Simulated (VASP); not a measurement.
# NaSi11N16 (a cell with a defect) in VASP: notebook, part 3 of 3

VASP 6.6.1. Earlier steps stand in the parts before.

### Step 5. Single point, PBE

Input file INCAR:

```
PREC = Accurate
ENCUT = 520
EDIFF = 1E-6
ISMEAR = 0
SIGMA = 0.01
LREAL = False
LASPH = True
NELM = 120
ALGO = Normal
ISIF = 2
LWAVE = False
LCHARG = False
GGA = PE
NBANDS = 86
NELECT = 132.0
GGA_COMPAT = False
```

Input file KPOINTS:

```
Automatic mesh
0
Gamma
  1 1 1
  0.25 0.25 0.25
```

Input file POSCAR:

```
NaSi11N16
1.0
    7.6633883300      0.0000000000      0.0000000000
   -3.8316941700      6.6366889800      0.0000000000
    0.0000000000      0.0000000000      5.8522780000
Si N Na
11 16 1
Direct
    0.2334864096      0.8268027662      0.3851054072
    0.4151815745      0.2047166249      0.1262257344
    0.8282139458      0.5889168609      0.1259325456
    0.1642531880      0.4167160510      0.3615256177
    0.5943843898      0.7613497139      0.3737828104
    0.7641155821      0.1665822039      0.1258307082
    0.2339721425      0.8278076237      0.8623990756
    0.8314838257      0.5874988084      0.6271086140
    0.1649027034      0.4173905023      0.8870417233
    0.5939952311      0.7606466077      0.8747165812
    0.7780929838      0.1723860891      0.6268906880
    0.3364039704      0.6682955436      0.3720190585
    0.6647555678      0.3262399103      0.1317627128
    0.9710696491      0.6732404987      0.3726289956
    0.3092949195      0.9550683640      0.1240722469
    0.6687820005      0.6916168579      0.1245573915
    0.2894592787      0.2989474164      0.2656713091
    0.0099520133      0.3602358519      0.1234590342
    0.7136173744      0.0241901160      0.3752798621
    0.3363662991      0.6686857598      0.8705695655
    0.7034722427      0.3390315122      0.6353328562
    0.9720998882      0.6770189555      0.8800173458
    0.2948775649      0.9620451018      0.6233439470
    0.6599901793      0.6813102404      0.6240870777
    0.2956531792      0.3058451949      0.9874026198
    0.0530843860      0.3171949514      0.6242062327
    0.7128734562      0.0232449615      0.8763159424
    0.3933064990      0.2818316647      0.6254256251
```

Potentials or basis: VASP PAW PBE potentials, release 64 (Si, N, Na_pv).

Started as:

```
$ cat potpaw_PBE.64/Si/POTCAR potpaw_PBE.64/N/POTCAR potpaw_PBE.64/Na_pv/POTCAR > POTCAR
$ mpirun -np 1 vasp_std > vasp.out
```

OUTCAR:

```text
PREC = Accurate
   ENCUT = 520
   EDIFF = 1E-6
   ISMEAR = 0
   LREAL = False
   LASPH = True
   NELM = 120
   ISIF = 2
   GGA = PE
   NELECT = 132.0

 ion  position               nearest neighbor table
   1  0.233  0.827  0.385-  23 1.66  12 1.75  15 1.75  14 1.75   7 2.79   4 2.92   2 2.93   8 3.03
                             5 3.05   7 3.06   3 3.10
   2  0.415  0.205  0.126-  13 1.66  15 1.66  25 1.68  17 1.68   6 2.83   1 2.93   7 2.94   3 3.06
[... 754 lines left out ...]
  -------------------------------------------------------------------------------------
  Total       31.0327681     27.3536439     14.7780752     -3.0267636      0.2585963      0.2266965
  in kB      167.0451426    147.2409204     79.5483559    -16.2926539      1.3919885      1.2202763
  external PRESSURE =     131.2781396 kB  Pullay stress =       0.0000000 kB

 VOLUME and BASIS-vectors are now :
 -----------------------------------------------------------------------------
  energy-cutoff  :      520.00
  volume of cell :      297.64
      direct lattice vectors                 reciprocal lattice vectors
     7.663388330  0.000000000  0.000000000     0.130490582  0.075338772  0.000000000
    -3.831694170  6.636688980  0.000000000     0.000000000  0.150677545  0.000000000
     0.000000000  0.000000000  5.852278000     0.000000000  0.000000000  0.170873632

 POSITION                                       TOTAL-FORCE (eV/Angst)
 -----------------------------------------------------------------------------------
     -1.37876      5.48723      2.25374        -0.087305     -0.095935     -0.013880
      2.39729      1.35864      0.73871        -0.087221      0.031089     -0.017368
      4.09038      3.90846      0.73699         0.003282     -0.049877      0.023994
     -0.33799      2.76561      2.11575         0.024643      0.007068      0.002835
      1.63774      5.05284      2.18748         0.018991     -0.096687      0.011724
      5.21742      1.10555      0.73640         0.080378      0.123244     -0.043714
[... 20 lines left out ...]
      5.37396      0.15427      5.12844        -0.005413      0.080684      0.036305
      1.93417      1.87043      3.66016        -0.029458      0.035944      0.005049
 -----------------------------------------------------------------------------------
    total drift:                                0.000067     -0.000328     -0.000571

  FREE ENERGIE OF THE ION-ELECTRON SYSTEM (eV)
  ---------------------------------------------------
  free  energy   TOTEN  =      -210.2574252046 eV

  energy  without entropy=     -210.2574252046  energy(sigma->0) =     -210.25742520
```

stdout:

```text
POSCAR found type information on POSCAR SiN Na
 POSCAR found :  3 types and      28 ions
 scaLAPACK will be used
 -----------------------------------------------------------------------------
|                                                                             |
|                                                                             |
|     You have a (more or less) 'large supercell' and for larger cells it     |
|     might be more efficient to use real-space projection operators.         |
|     Therefore, try LREAL= Auto in the INCAR file.                           |
|     Mind: For very accurate calculation, you might also keep the            |
|     reciprocal projection scheme (i.e. LREAL=.FALSE.).                      |
|                                                                             |
 -----------------------------------------------------------------------------

 LDA part: xc-table for (Slater+PW92), standard interpolation
 POSCAR, INCAR and KPOINTS ok, starting setup
 FFT: planning ... GRIDC
 FFT: planning ... GRID_SOFT
 FFT: planning ... GRID
 WAVECAR not read
 entering main loop
 the old and the new charge density differ
 old charge density:   131.00000 new  132.00000
    0.415E+01
```

Wall time 9 min (1 thread of Intel Xeon 8259CL, shared host); peak memory 0.49 GiB.

Results:

```yaml
Free_energy: -210.2574 eV
Largest_force: 0.219 eV/Å
```

Forces in eV/Å, atoms in the order of the input:
```
Si  -0.087 -0.096 -0.014
Si  -0.087  0.031 -0.017
Si   0.003 -0.050  0.024
Si   0.025  0.007  0.003
Si   0.019 -0.097  0.012
Si   0.080  0.123 -0.044
Si  -0.051 -0.067  0.049
Si   0.022  0.011 -0.051
Si   0.083 -0.030 -0.043
Si   0.018 -0.089  0.022
Si   0.083  0.038 -0.040
N   -0.011  0.001  0.066
N    0.129  0.059 -0.051
N    0.098  0.117  0.073
N   -0.002 -0.083 -0.021
N   -0.011  0.015  0.034
N   -0.013  0.073 -0.006
N   -0.160 -0.138  0.058
N   -0.042  0.073  0.032
N   -0.047  0.013  0.088
N   -0.008 -0.005 -0.125
N    0.059  0.035 -0.119
N    0.037 -0.023  0.012
N   -0.025  0.040  0.048
N   -0.039 -0.021 -0.114
N   -0.040 -0.055  0.084
N   -0.005  0.081  0.036
Na  -0.029  0.036  0.005
```

Levels at points of the mesh, in eV from the Fermi level:
```
           k point  band 64  band 65  band 66  band 67  band 68  band 69
(0.25, 0.25, 0.25)    -0.47    -0.20    -0.07     3.25     4.76     4.85
```

Caveat: the k points lie up to 1.07 Å⁻¹ apart; the cell carries a net charge on a neutralising background, which shifts energy and pressure; the cell is charged against a uniform background, so pressure and absolute levels hang on convention.
